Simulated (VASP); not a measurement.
# BaFeO3 (Pm-3m) in VASP: single point with PBEsol

Aim: the single point of BaFeO3 with PBEsol.

Everything below comes from runs of VASP 6.6.1. Logs are shortened: lines on timing, memory, paths and dates and some standing lists are left out, and cuts for length are marked.

**1. Starting point**

The structure is cubic, space group Pm-3m (No. 221). Conventional cell: a = 3.885 Å, b = 3.885 Å, c = 3.885 Å, α = 90.00°, β = 90.00°, γ = 90.00°. Around Ba (site symmetry m-3m) lie 12 O at 2.75 Å. Fe (site symmetry m-3m) has 6 O at 1.94 Å as nearest neighbours. O (site symmetry 4/mmm) has 2 Fe at 1.94 Å as nearest neighbours.

**2. Single point, PBEsol, collinear spin, typed start**

The input, INCAR:

```
SYSTEM = BaFeO3
PREC = Accurate ; ENCUT = 520
EDIFF = 1E-6 ; ISMEAR = 0
SIGMA = 0.1 ; LREAL = .FALSE.
LASPH = .TRUE. ; NELM = 150
ALGO = Normal ; ISIF = 2
LWAVE = .FALSE. ; LCHARG = .FALSE.
ISPIN = 2 ; MAGMOM = 0 2.92 0.19 0.19 0.19
LORBIT = 11 ; LMAXMIX = 4
GGA = PS ; NBANDS = 30
```

The input, KPOINTS:

```
regular mesh
0
G
  10 10 10
  0 0 0
```

The input, POSCAR:

```
BaFeO3
1.0
    3.8846583513      0.0000000000      0.0000000000
    0.0000000000      3.8846583513      0.0000000000
    0.0000000000      0.0000000000      3.8846583513
Ba Fe O
1 1 3
Direct
    0.0000000000      0.0000000000      0.0000000000
    0.5000000000      0.5000000000      0.5000000000
    0.5000000000      0.5000000000      0.0000000000
    0.0000000000      0.5000000000      0.5000000000
    0.5000000000      0.0000000000      0.5000000000
```

Potentials or basis: VASP PAW PBE potentials, release 64 (Ba_sv, Fe, O).

The run is started by

```
cat potpaw_PBE.64/Ba_sv/POTCAR potpaw_PBE.64/Fe/POTCAR potpaw_PBE.64/O/POTCAR > POTCAR
mpirun -np 1 vasp_std > vasp.out
```

OUTCAR:

```text
SYSTEM = BaFeO3
   PREC = Accurate
   ENCUT = 520
   EDIFF = 1E-6
   ISMEAR = 0
   LREAL = .FALSE.
   LASPH = .TRUE.
   NELM = 150
   ISIF = 2
   ISPIN = 2
   LORBIT = 11
   GGA = PS

 ion  position               nearest neighbor table
   1  0.000  0.000  0.000-   3 2.75   4 2.75   5 2.75   4 2.75   5 2.75   3 2.75   4 2.75   4 2.75
                             3 2.75   5 2.75   5 2.75   3 2.75   2 3.36   2 3.36   2 3.36   2 3.36
   2  0.500  0.500  0.500-   3 1.94   4 1.94   5 1.94   3 1.94   5 1.94   4 1.94   1 3.36   1 3.36
                             1 3.36   1 3.36   1 3.36   1 3.36   1 3.36   1 3.36
   3  0.500  0.500  0.000-   2 1.94   2 1.94   1 2.75   1 2.75   1 2.75   1 2.75
   4  0.000  0.500  0.500-   2 1.94   2 1.94   1 2.75   1 2.75   1 2.75   1 2.75
   5  0.500  0.000  0.500-   2 1.94   2 1.94   1 2.75   1 2.75   1 2.75   1 2.75

  LATTYP: Found a simple cubic cell.
 ALAT       =     3.8846583513

  Lattice vectors:

 A1 = (   3.8846583513,   0.0000000000,   0.0000000000)
 A2 = (   0.0000000000,   3.8846583513,   0.0000000000)
 A3 = (   0.0000000000,   0.0000000000,   3.8846583513)

Analysis of symmetry for initial positions (statically):
=====================================================================
 Subroutine PRICEL returns:
 Original cell was already a primitive cell.

 Routine SETGRP: Setting up the symmetry group for a
 simple cubic supercell.

 Subroutine GETGRP returns: Found 48 space group operations
 (whereof 48 operations were pure point group operations)
 out of a pool of 48 trial point group operations.

The static configuration has the point symmetry O_h .

Analysis of symmetry for dynamics (positions and initial velocities):
=====================================================================
 Subroutine PRICEL returns:
 Original cell was already a primitive cell.

 Routine SETGRP: Setting up the symmetry group for a
 simple cubic supercell.

 Subroutine GETGRP returns: Found 48 space group operations
 (whereof 48 operations were pure point group operations)
 out of a pool of 48 trial point group operations.

The dynamic configuration has the point symmetry O_h .

Analysis of structural, dynamic, and magnetic symmetry:
=====================================================================
 Subroutine PRICEL returns:
 Original cell was already a primitive cell.

 Routine SETGRP: Setting up the symmetry group for a
 simple cubic supercell.

 Subroutine GETGRP returns: Found 48 space group operations
 (whereof 48 operations were pure point group operations)
 out of a pool of 48 trial point group operations.

The overall configuration has the point symmetry O_h .

 Subroutine INISYM returns: Found 48 space group operations
 (whereof 48 operations are pure point group operations),
 and found     1 'primitive' translations

----------------------------------------------------------------------------------------

                                     Primitive cell

  volume of cell :      58.6217

  direct lattice vectors                    reciprocal lattice vectors
     3.884658351  0.000000000  0.000000000     0.257422895  0.000000000  0.000000000
     0.000000000  3.884658351  0.000000000     0.000000000  0.257422895  0.000000000
     0.000000000  0.000000000  3.884658351     0.000000000  0.000000000  0.257422895

  length of vectors
     3.884658351  3.884658351  3.884658351     0.257422895  0.257422895  0.257422895

  position of ions in fractional coordinates (direct lattice)
     0.000000000  0.000000000  0.000000000
     0.500000000  0.500000000  0.500000000
     0.500000000  0.500000000  0.000000000
     0.000000000  0.500000000  0.500000000
     0.500000000  0.000000000  0.500000000

  ion indices of the primitive-cell ions
   primitive index   ion index
                 1           1
                 2           2
                 3           3
                 4           4
                 5           5

[... 29 lines left out ...]
  0.100000  0.000000  0.000000      6.000000
  0.200000  0.000000  0.000000      6.000000
  0.300000  0.000000  0.000000      6.000000
  0.400000  0.000000  0.000000      6.000000
  0.500000  0.000000  0.000000      3.000000
[... 16 lines left out ...]
  0.200000  0.100000  0.100000     24.000000
  0.300000  0.100000  0.100000     24.000000
 [... further k-points ...]
   k-points           NKPTS =     56   k-points in BZ     NKDIM =     56   number of bands    NBANDS=     30
   number of dos      NEDOS =    301   number of ions     NIONS =      5
   total plane-waves  NPLWV =  27000
   dimension x,y,z NGX =    30 NGY =   30 NGZ =   30
   dimension x,y,z NGXF=    60 NGYF=   60 NGZF=   60
   ions per type =               1   1   3
   NGX,Y,Z   is equivalent  to a cutoff of  12.84, 12.84, 12.84 a.u.
   NGXF,Y,Z  is equivalent  to a cutoff of  25.68, 25.68, 25.68 a.u.
 SYSTEM =  BaFeO3
   PREC   = accura    normal or accurate (medium, high low for compatibility)
   ISTART =      0    job   : 0-new  1-cont  2-samecut
   ICHARG =      2    charge: 1-file 2-atom 10-const
   ISPIN  =      2    spin polarized calculation?
   LNONCOLLINEAR =      F non collinear calculations
   LSORBIT =      F    spin-orbit coupling
   LASPH  =      T    aspherical Exc in radial PAW
   ENCUT  =  520.0 eV  38.22 Ry    6.18 a.u.   7.22  7.22  7.22*2*pi/ulx,y,z
   NELM   =    150;   NELMIN=  2; NELMDL= -5     # of ELM steps
   EDIFF  = 0.1E-05   stopping-criterion for ELM
   LREAL  =      F    real-space projection
   EDIFFG = 0.1E-04   stopping-criterion for IOM
   NSW    =      0    number of steps for IOM
   IBRION =     -1    ionic relax: 0-MD 1-quasi-New 2-CG
   NFREE  =      0    steps in history (QN), initial steepest desc. (CG)
   ISIF   =      2    stress and relaxation
   ISYM   =      2    0-nonsym 1-usesym 2-fastsym
   POTIM  = 0.5000    time-step for ionic-motion
   TEBEG  =    0.0;   TEEND  =   0.0 temperature during run
   PSTRESS=    0.0 pullay stress
   NELECT =      36.0000    total number of electrons
   NUPDOWN=      -1.0000    fix difference up-down
   EMIN   =  10.00;   EMAX   =-10.00  energy-range for DOS
   EFERMI =   0.00;   METHOD = LEGACY
   ISMEAR =     0;   SIGMA  =   0.10  broadening in eV -4-tet -1-fermi 0-gaus
   EFERMI_NEDOS =   21; number of points for ismear=-14 and -15
   IALGO  =     38    algorithm
   IMIX   =      4    mixing-type and parameters
     AMIX     =   0.40;   BMIX     =  1.00
     AMIX_MAG =   1.60;   BMIX_MAG =  1.00
  volume/ion in A,a.u.               =      11.72        79.12
  Fermi-wavevector in a.u.,A,eV,Ry     =   1.391520  2.629592 26.345347  1.936328
  Thomas-Fermi vector in A             =   2.515351
   LORBIT       =     11    0 simple, 1 ext, 2 COOP (PROOUT), +10 PAW based schemes
   GGA     = PS    functional components
   LHFCALC =     F    Hartree Fock is set to
   AEXX    =    0.0000 exact exchange contribution
   IVDW    =     0    specifies the selected vdW correction
   LEPSILON=     F    determine dielectric tensor
   LRPA    =     F    only Hartree local field effects (RPA)
 spin polarized calculation
 Gauss-broadening in eV      SIGMA  =   0.10
  energy-cutoff  :      520.00
  volume of cell :       58.62
 maximum number of plane-waves:      1600
 NGX is ok and might be reduce to    30
   NGX = 15   NGY = 15   NGZ = 15

 number of electron      36.0000014 magnetization       3.4757301

 Free energy of the ion-electron system (eV)
  ---------------------------------------------------
  ext. energy  EPLUGINS =         0.00000000
  ---------------------------------------------------
  free energy    TOTEN  =       -36.48204435 eV

  energy without entropy =      -36.48008829  energy(sigma->0) =      -36.48106632

 E-fermi :   3.6047     XC(G=0): -11.8856

 val. band max:        3.5903273679   @ k =   0.3000   0.0000   0.0000
 cond. band min:       3.7342419588   @ k =   0.5000   0.2000   0.2000
 fundamental gap:      0.1439145909
 Fermi energy:         3.6046852339

 spin component 1

 k-point     1 :       0.0000    0.0000    0.0000
  band No.  band energies     occupation
      1     -21.4459      1.00000
      2     -14.5469      1.00000
      3     -13.4976      1.00000
      4     -13.4976      1.00000
      5      -6.6799      1.00000
      6      -6.6799      1.00000
[... 781 lines left out ...]
     29      18.9364      0.00000
     30      19.3432      0.00000

 [... further k-points ...]

 spin component 2

 k-point     1 :       0.0000    0.0000    0.0000
  band No.  band energies     occupation
      1     -21.4175      1.00000
      2     -14.2564      1.00000
      3     -13.1514      1.00000
      4     -13.1514      1.00000
      5      -6.6351      1.00000
      6      -6.6351      1.00000
[... 781 lines left out ...]
     29      19.3051      0.00000
     30      19.7605      0.00000

 [... further k-points ...]

------------------------ aborting loop because EDIFF is reached ----------------------------------------

  FORCE on cell =-STRESS in cart. coord.  units (eV):
  Direction    XX          YY          ZZ          XY          YZ          ZX
  --------------------------------------------------------------------------------------
  -------------------------------------------------------------------------------------
  Total        0.9488745      0.9488745      0.9488745      0.0000000      0.0000000      0.0000000
  in kB       25.9334850     25.9334850     25.9334850      0.0000000      0.0000000      0.0000000
  external PRESSURE =      25.9334850 kB  Pullay stress =       0.0000000 kB

 VOLUME and BASIS-vectors are now :
 -----------------------------------------------------------------------------
  energy-cutoff  :      520.00
  volume of cell :       58.62
      direct lattice vectors                 reciprocal lattice vectors
     3.884658351  0.000000000  0.000000000     0.257422895  0.000000000  0.000000000
     0.000000000  3.884658351  0.000000000     0.000000000  0.257422895  0.000000000
     0.000000000  0.000000000  3.884658351     0.000000000  0.000000000  0.257422895

 POSITION                                       TOTAL-FORCE (eV/Angst)
 -----------------------------------------------------------------------------------
      0.00000      0.00000      0.00000         0.000000      0.000000      0.000000
      1.94233      1.94233      1.94233         0.000000      0.000000      0.000000
      1.94233      1.94233      0.00000         0.000000      0.000000      0.000000
      0.00000      1.94233      1.94233         0.000000      0.000000      0.000000
      1.94233      0.00000      1.94233         0.000000      0.000000      0.000000
 -----------------------------------------------------------------------------------
    total drift:                                0.000000      0.000000     -0.000000

  FREE ENERGIE OF THE ION-ELECTRON SYSTEM (eV)
  ---------------------------------------------------
  free  energy   TOTEN  =       -36.4820443473 eV

  energy  without entropy=      -36.4800882854  energy(sigma->0) =      -36.48106632

 total charge

# of ion       s       p       d       tot
------------------------------------------
    1        2.009   5.643   0.387   8.039
    2        0.412   0.649   6.024   7.085
    3        1.565   3.399   0.000   4.964
    4        1.565   3.399   0.000   4.964
    5        1.565   3.399   0.000   4.964
--------------------------------------------------
tot          7.115  16.489   6.411  30.015

 magnetization (x)

# of ion       s       p       d       tot
------------------------------------------
    1        0.002   0.014   0.009   0.024
    2        0.016   0.012   2.766   2.794
    3        0.010   0.151   0.000   0.161
    4        0.010   0.151   0.000   0.161
    5        0.010   0.151   0.000   0.161
--------------------------------------------------
tot          0.048   0.478   2.775   3.301
```

Wall time 1.7 min (1 thread of Intel Xeon 6975P-C (Granite Rapids), shared host); peak memory 0.29 GiB.

Results:

```
Free energy                                           : -36.4820 eV
Pressure                                              : 2.6 GPa
Band gap on the k mesh                                : none (metal or under the smearing width)
Net moment                                            : 3.48 μB per cell
Site moments                                          : Ba +0.02; Fe +2.79; O +0.16 μB
Valence electrons inside the program's atomic spheres : Ba 8.04; Fe 7.08; O 4.96
```

Caveat: the PAW data sets were made with another functional, which shifts forces and pressure a little; a cell with one magnetic atom can't hold antiferromagnetic order, which such compounds often take; semilocal functionals often make such compounds metallic where correlation or magnetic order opens a gap, which also shifts bond lengths. With open d or f shells a metallic result of PBEsol can be an artefact of self-interaction; +U or a hybrid may open a gap.
